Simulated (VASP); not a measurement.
# TaRu (P4/mmm) in VASP: a series of runs, part 2 of 2

VASP 6.6.1.

**4. Single point, PBEsol (17.57 Å³/atom)**

This run uses another cell than the first one, of 17.57 Å³/atom.

The input, INCAR:

```
SYSTEM = TaRu
ALGO     = Fast           ! electronic algorithm
EDIFF    = 1E-7           ! SCF threshold, eV
ENCUT    = 520            ! plane-wave cutoff, eV
GGA      = PS             ! functional
ISIF     = 2              ! what is computed and relaxed
ISMEAR   = 0              ! smearing method
LASPH    = .True.         ! aspherical terms in the spheres
LCHARG   = .True.         ! write CHGCAR
LELF     = .True.         ! ELF
LREAL    = .False.        ! projectors in reciprocal space
LVHAR    = .True.       
LWAVE    = .False.        ! write WAVECAR
NBANDS   = 20             ! bands
NELM     = 80             ! most SCF steps
PREC     = Accurate       ! precision mode
SIGMA    = 0.15           ! smearing width, eV
```

The input, KPOINTS:

```
k-points
0
Gamma
  16 16 14
  0 0 0
```

The input, POSCAR:

```
TaRu
1.0
    3.1538190781      0.0000000000      0.0000000000
    0.0000000000      3.1538190781      0.0000000000
    0.0000000000      0.0000000000      3.5332766089
Ta Ru
1 1
Direct
    0.5000000000      0.5000000000      0.5000000000
    0.0000000000      0.0000000000      0.0000000000
```

Potentials or basis: VASP PAW PBE potentials, release 64 (Ta_pv, Ru_pv).

Started as:

```console
$ cat potpaw_PBE.64/Ta_pv/POTCAR potpaw_PBE.64/Ru_pv/POTCAR > POTCAR
$ mpirun -np 1 vasp_std > vasp.out
```

OUTCAR:

```text
SYSTEM = TaRu
   EDIFF = 1E-7
   ENCUT = 520
   GGA = PS
   ISIF = 2
   ISMEAR = 0
   LASPH = .True.
   LREAL = .False.
   NELM = 80
   PREC = Accurate

 ion  position               nearest neighbor table
   1  0.500  0.500  0.500-   2 2.85   2 2.85   2 2.85   2 2.85   2 2.85   2 2.85   2 2.85   2 2.85

   2  0.000  0.000  0.000-   1 2.85   1 2.85   1 2.85   1 2.85   1 2.85   1 2.85   1 2.85   1 2.85

  LATTYP: Found a simple tetragonal cell.
 ALAT       =     3.1538190781
 C/A-ratio  =     1.1203168354

  Lattice vectors:

 A1 = (   3.1538190781,   0.0000000000,   0.0000000000)
 A2 = (   0.0000000000,   3.1538190781,   0.0000000000)
 A3 = (   0.0000000000,   0.0000000000,   3.5332766089)

Analysis of symmetry for initial positions (statically):
=====================================================================
 Subroutine PRICEL returns:
 Original cell was already a primitive cell.

 Routine SETGRP: Setting up the symmetry group for a
 simple tetragonal supercell.

 Subroutine GETGRP returns: Found 16 space group operations
 (whereof 16 operations were pure point group operations)
 out of a pool of 16 trial point group operations.

The static configuration has the point symmetry D_4h.

Analysis of symmetry for dynamics (positions and initial velocities):
=====================================================================
 Subroutine PRICEL returns:
 Original cell was already a primitive cell.

 Routine SETGRP: Setting up the symmetry group for a
 simple tetragonal supercell.

 Subroutine GETGRP returns: Found 16 space group operations
 (whereof 16 operations were pure point group operations)
 out of a pool of 16 trial point group operations.

The dynamic configuration has the point symmetry D_4h.

 Subroutine INISYM returns: Found 16 space group operations
 (whereof 16 operations are pure point group operations),
 and found     1 'primitive' translations

----------------------------------------------------------------------------------------

                                     Primitive cell

  volume of cell :      35.1440

  direct lattice vectors                    reciprocal lattice vectors
     3.153819078  0.000000000  0.000000000     0.317075893  0.000000000  0.000000000
     0.000000000  3.153819078  0.000000000     0.000000000  0.317075893  0.000000000
     0.000000000  0.000000000  3.533276609     0.000000000  0.000000000  0.283023412

  length of vectors
     3.153819078  3.153819078  3.533276609     0.317075893  0.317075893  0.283023412

  position of ions in fractional coordinates (direct lattice)
     0.500000000  0.500000000  0.500000000
     0.000000000  0.000000000  0.000000000

  ion indices of the primitive-cell ions
   primitive index   ion index
                 1           1
                 2           2

----------------------------------------------------------------------------------------

 KPOINTS: k-points

Automatic generation of k-mesh.
 Grid dimensions read from file:
 generate k-points for:   16   16   14

 Generating k-lattice:

  Cartesian coordinates                     Fractional coordinates (reciprocal lattice)
     0.019817243  0.000000000  0.000000000     0.062500000  0.000000000  0.000000000
     0.000000000  0.019817243  0.000000000     0.000000000  0.062500000  0.000000000
     0.000000000  0.000000000  0.020215958     0.000000000  0.000000000  0.071428571

  Length of vectors
     0.019817243  0.019817243  0.020215958

  Shift w.r.t. Gamma in fractional coordinates (k-lattice)
     0.000000000  0.000000000  0.000000000

 Subroutine IBZKPT returns following result:
 ===========================================

 Found    360 irreducible k-points:

 Following reciprocal coordinates:
            Coordinates               Weight
  0.000000  0.000000  0.000000      1.000000
  0.062500  0.000000  0.000000      4.000000
  0.125000  0.000000  0.000000      4.000000
  0.187500  0.000000  0.000000      4.000000
  0.250000  0.000000  0.000000      4.000000
  0.312500  0.000000  0.000000      4.000000
[... 16 lines left out ...]
  0.437500  0.125000  0.000000      8.000000
  0.500000  0.125000  0.000000      4.000000
 [... further k-points ...]
   k-points           NKPTS =    360   k-points in BZ     NKDIM =    360   number of bands    NBANDS=     20
   number of dos      NEDOS =    301   number of ions     NIONS =      2
   total plane-waves  NPLWV =  16128
   dimension x,y,z NGX =    24 NGY =   24 NGZ =   28
   dimension x,y,z NGXF=    48 NGYF=   48 NGZF=   56
   ions per type =               1   1
   NGX,Y,Z   is equivalent  to a cutoff of  12.65, 12.65, 13.17 a.u.
   NGXF,Y,Z  is equivalent  to a cutoff of  25.30, 25.30, 26.35 a.u.
 SYSTEM =  TaRu
   PREC   = accura    normal or accurate (medium, high low for compatibility)
   ISTART =      0    job   : 0-new  1-cont  2-samecut
   ICHARG =      2    charge: 1-file 2-atom 10-const
   ISPIN  =      1    spin polarized calculation?
   LNONCOLLINEAR =      F non collinear calculations
   LSORBIT =      F    spin-orbit coupling
   LASPH  =      T    aspherical Exc in radial PAW
   ENCUT  =  520.0 eV  38.22 Ry    6.18 a.u.   5.86  5.86  6.57*2*pi/ulx,y,z
   NELM   =     80;   NELMIN=  2; NELMDL= -5     # of ELM steps
   EDIFF  = 0.1E-06   stopping-criterion for ELM
   LREAL  =      F    real-space projection
   EDIFFG = 0.1E-05   stopping-criterion for IOM
   NSW    =      0    number of steps for IOM
   IBRION =     -1    ionic relax: 0-MD 1-quasi-New 2-CG
   NFREE  =      0    steps in history (QN), initial steepest desc. (CG)
   ISIF   =      2    stress and relaxation
   ISYM   =      2    0-nonsym 1-usesym 2-fastsym
   POTIM  = 0.5000    time-step for ionic-motion
   TEBEG  =    0.0;   TEEND  =   0.0 temperature during run
   PSTRESS=    0.0 pullay stress
   NELECT =      25.0000    total number of electrons
   NUPDOWN=      -1.0000    fix difference up-down
   EMIN   =  10.00;   EMAX   =-10.00  energy-range for DOS
   EFERMI =   0.00;   METHOD = LEGACY
   ISMEAR =     0;   SIGMA  =   0.15  broadening in eV -4-tet -1-fermi 0-gaus
   EFERMI_NEDOS =   21; number of points for ismear=-14 and -15
   IALGO  =     68    algorithm
   IMIX   =      4    mixing-type and parameters
     AMIX     =   0.40;   BMIX     =  1.00
     AMIX_MAG =   1.60;   BMIX_MAG =  1.00
  volume/ion in A,a.u.               =      17.57       118.58
  Fermi-wavevector in a.u.,A,eV,Ry     =   1.461407  2.761658 29.058094  2.135710
  Thomas-Fermi vector in A             =   2.577742
   LORBIT       =      0    0 simple, 1 ext, 2 COOP (PROOUT), +10 PAW based schemes
   GGA     = PS    functional components
   LHFCALC =     F    Hartree Fock is set to
   AEXX    =    0.0000 exact exchange contribution
   IVDW    =     0    specifies the selected vdW correction
   LEPSILON=     F    determine dielectric tensor
   LRPA    =     F    only Hartree local field effects (RPA)
 non-spin polarized calculation
 RMM-DIIS sequential band-by-band and
 Gauss-broadening in eV      SIGMA  =   0.15
  energy-cutoff  :      520.00
  volume of cell :       35.14
 maximum number of plane-waves:       980
 NGX is ok and might be reduce to    24
   NGX = 11   NGY = 11   NGZ = 13

 number of electron      24.9999995 magnetization

 Free energy of the ion-electron system (eV)
  ---------------------------------------------------
  ext. energy  EPLUGINS =         0.00000000
  ---------------------------------------------------
  free energy    TOTEN  =       -22.93130660 eV

  energy without entropy =      -22.90718367  energy(sigma->0) =      -22.91924513

 E-fermi :   7.8542     XC(G=0): -12.8144

 val. band max:        7.8434217414   @ k =   0.3750   0.1250   0.3571
 cond. band min:       7.8549798997   @ k =   0.1250   0.0000   0.3571
 fundamental gap:      0.0115581583
 Fermi energy:         7.8542263918

 k-point     1 :       0.0000    0.0000    0.0000
  band No.  band energies     occupation
      1     -34.8526      2.00000
      2     -34.8429      2.00000
      3     -34.8429      2.00000
      4     -27.1650      2.00000
      5     -27.0564      2.00000
      6     -27.0564      2.00000
[... 12 lines left out ...]
     19      16.5565      0.00000
     20      16.5565      0.00000
[... 507 lines left out ...]
 k-point    24 :       0.5000    0.1250    0.0000
  band No.  band energies     occupation
      1     -34.9474      2.00000
      2     -34.8468      2.00000
      3     -34.8329      2.00000
      4     -27.3725      2.00000
      5     -27.1520      2.00000
      6     -27.0828      2.00000
[... 12 lines left out ...]
     19      20.5716      0.00000
     20      20.7630      0.00000

 [... further k-points ...]

------------------------ aborting loop because EDIFF is reached ----------------------------------------

  FORCE on cell =-STRESS in cart. coord.  units (eV):
  Direction    XX          YY          ZZ          XY          YZ          ZX
  --------------------------------------------------------------------------------------
  -------------------------------------------------------------------------------------
  Total       -5.8065175     -5.8065175     -5.6659945      0.0000000      0.0000000     -0.0000000
  in kB     -264.7129155   -264.7129155   -258.3066245      0.0000000      0.0000000     -0.0000000
  external PRESSURE =    -262.5774852 kB  Pullay stress =       0.0000000 kB

 VOLUME and BASIS-vectors are now :
 -----------------------------------------------------------------------------
  energy-cutoff  :      520.00
  volume of cell :       35.14
      direct lattice vectors                 reciprocal lattice vectors
     3.153819078  0.000000000  0.000000000     0.317075893  0.000000000  0.000000000
     0.000000000  3.153819078  0.000000000     0.000000000  0.317075893  0.000000000
     0.000000000  0.000000000  3.533276609     0.000000000  0.000000000  0.283023412

 POSITION                                       TOTAL-FORCE (eV/Angst)
 -----------------------------------------------------------------------------------
      1.57691      1.57691      1.76664         0.000000      0.000000      0.000000
      0.00000      0.00000      0.00000         0.000000      0.000000      0.000000
 -----------------------------------------------------------------------------------
    total drift:                                0.000000      0.000000     -0.000000

  FREE ENERGIE OF THE ION-ELECTRON SYSTEM (eV)
  ---------------------------------------------------
  free  energy   TOTEN  =       -22.9313065962 eV

  energy  without entropy=      -22.9071836736  energy(sigma->0) =      -22.91924513
```

Run time: 82 s. Hardware: 1 thread of Intel Xeon 6975P-C (Granite Rapids), shared host; peak memory 0.35 GiB.

Results:

| Property | Result |
| --- | --- |
| Free energy | -22.9313 eV |
| Pressure | -26.3 GPa |
| Band gap on the k mesh | zero (an odd number of electrons rules out a gap without spin polarisation) |

Caveat: the cell stands under tension; the PAW data sets were made with another functional, which shifts forces and pressure a little; spin-orbit coupling is left out, which moves the levels of the heavy elements.

**5. Single point, PBEsol, collinear spin, ferromagnetic start (15.48 Å³/atom)**

This run uses another cell than the first one, of 15.48 Å³/atom.

The input, INCAR:

```
SYSTEM = TaRu
ALGO = Fast
EDIFF = 1E-7
ENCUT = 520
GGA = PS
ISIF = 2
ISMEAR = 0
ISPIN = 2
LASPH = .TRUE.
LCHARG = .FALSE.
LMAXMIX = 4
LORBIT = 11
LREAL = .FALSE.
LWAVE = .FALSE.
MAGMOM = 0 1.2
NBANDS = 24
NELM = 150
NUPDOWN = 1.2
PREC = Accurate
SIGMA = 0.15
```

The input, KPOINTS:

```
k-points
0
G
  16 16 14
  0 0 0
```

The input, POSCAR:

```
TaRu
1.0
    3.0234565505      0.0000000000      0.0000000000
    0.0000000000      3.0234565505      0.0000000000
    0.0000000000      0.0000000000      3.3872292745
Ta Ru
1 1
Direct
    0.5000000000      0.5000000000      0.5000000000
    0.0000000000      0.0000000000      0.0000000000
```

Potentials or basis: VASP PAW PBE potentials, release 64 (Ta_pv, Ru_pv).

Started as:

```console
$ cat potpaw_PBE.64/Ta_pv/POTCAR potpaw_PBE.64/Ru_pv/POTCAR > POTCAR
$ mpirun -np 1 vasp_std > vasp.out
```

OUTCAR:

```text
SYSTEM = TaRu
   EDIFF = 1E-7
   ENCUT = 520
   GGA = PS
   ISIF = 2
   ISMEAR = 0
   ISPIN = 2
   LASPH = .TRUE.
   LORBIT = 11
   LREAL = .FALSE.
   NELM = 150
   NUPDOWN = 1.2
   PREC = Accurate

 ion  position               nearest neighbor table
   1  0.500  0.500  0.500-   2 2.73   2 2.73   2 2.73   2 2.73   2 2.73   2 2.73   2 2.73   2 2.73

   2  0.000  0.000  0.000-   1 2.73   1 2.73   1 2.73   1 2.73   1 2.73   1 2.73   1 2.73   1 2.73

  LATTYP: Found a simple tetragonal cell.
 ALAT       =     3.0234565505
 C/A-ratio  =     1.1203168354

  Lattice vectors:

[... 1513 lines left out ...]
  external PRESSURE =      22.8281138 kB  Pullay stress =       0.0000000 kB

 VOLUME and BASIS-vectors are now :
 -----------------------------------------------------------------------------
  energy-cutoff  :      520.00
  volume of cell :       30.96
      direct lattice vectors                 reciprocal lattice vectors
     3.023456551  0.000000000  0.000000000     0.330747270  0.000000000  0.000000000
     0.000000000  3.023456551  0.000000000     0.000000000  0.330747270  0.000000000
     0.000000000  0.000000000  3.387229275     0.000000000  0.000000000  0.295226546

 POSITION                                       TOTAL-FORCE (eV/Angst)
 -----------------------------------------------------------------------------------
      1.51173      1.51173      1.69361         0.000000      0.000000      0.000000
      0.00000      0.00000      0.00000         0.000000      0.000000      0.000000
 -----------------------------------------------------------------------------------
    total drift:                                0.000000      0.000000     -0.000000

  FREE ENERGIE OF THE ION-ELECTRON SYSTEM (eV)
  ---------------------------------------------------
  free  energy   TOTEN  =       -23.0254830855 eV

  energy  without entropy=      -23.0092393728  energy(sigma->0) =      -23.01736123

 total charge

# of ion       s       p       d       tot
------------------------------------------
    1        0.383   6.215   2.300   8.899
    2        0.405   6.285   6.082  12.772
--------------------------------------------------
tot          0.788  12.500   8.382  21.671

 magnetization (x)

# of ion       s       p       d       tot
------------------------------------------
    1        0.008   0.023   0.396   0.428
    2        0.016   0.040   0.500   0.555
--------------------------------------------------
tot          0.024   0.063   0.895   0.983
```

stdout:

```text
POSCAR found type information on POSCAR TaRu
 POSCAR found :  2 types and       2 ions
 scaLAPACK will be used
 -----------------------------------------------------------------------------
|                                                                             |
[... 28 lines left out ...]
 num prob  num prob WARNING in EDDRMM: call to ZHEGV failed, returncode =   6  3     19
 num prob WARNING in EDDRMM: call to ZHEGV failed, returncode =   8  4     24
WARNING in EDDRMM: call to ZHEGV failed, returncode =   8  4     19
 num prob WARNING in EDDRMM: call to ZHEGV failed, returncode =   8  4     20
WARNING in EDDRMM: call to ZHEGV failed, returncode =   6  3     20
WARNING in EDDRMM: call to ZHEGV failed, returncode =   8  4     20
 num prob WARNING in EDDRMM: call to ZHEGV failed, returncode =   6  3     21
```

It took 13 min on 1 thread of Intel Xeon 8259CL, shared host; peak memory 0.48 GiB.

Results:

| Property | Result |
| --- | --- |
| Free energy | -23.0255 eV |
| Pressure | 2.3 GPa |
| Net moment | 1.20 μB per cell |
| Site moments | Ta +0.43; Ru +0.56 μB |
| Valence electrons inside the program's atomic spheres | Ta 8.90; Ru 12.77 |

Caveat: the PAW data sets were made with another functional, which shifts forces and pressure a little; spin-orbit coupling is left out, which moves the levels of the heavy elements; the total moment is fixed, so each spin has its own Fermi level and the state may be an excited one.

**6. Overview**

```tsv
spin	fixed moment (μB)	cell	further INCAR settings	gap on the mesh (eV)	pressure (GPa)
off	-	a = 3.068, b = 3.068, c = 3.437 Å, 2 atoms	ALGO = Fast; EDIFF = 1e-06; NBANDS = 20	none	-10.8
off	-	a = 3.112, b = 3.112, c = 3.486 Å, 2 atoms	ALGO = Fast; EDIFF = 1e-06; NBANDS = 20	none	-19.5
off	-	a = 3.154, b = 3.154, c = 3.533 Å, 2 atoms	ALGO = Fast; EDIFF = 1e-07; NBANDS = 20	none	-26.3
collinear, ferromagnetic start	1.2	a = 3.023, b = 3.023, c = 3.387 Å, 2 atoms	ALGO = Fast; EDIFF = 1e-07; NBANDS = 24	-	2.3
```

Alike in all rows: task single point; level PBEsol; potentials or basis VASP PAW PBE potentials, release 64 (Ta_pv, Ru_pv); k mesh 16 × 16 × 14; cutoff (eV) 520; smearing gaussian 0.15 eV.

Caveats: the PAW data sets were made with another functional, which shifts forces and pressure a little; spin-orbit coupling is left out, which moves the levels of the heavy elements; the cell stands under tension (at least some runs); the total moment is fixed, so each spin has its own Fermi level and the state may be an excited one (at least some runs).

Absolute energies hang on the potentials; compare differences alone.
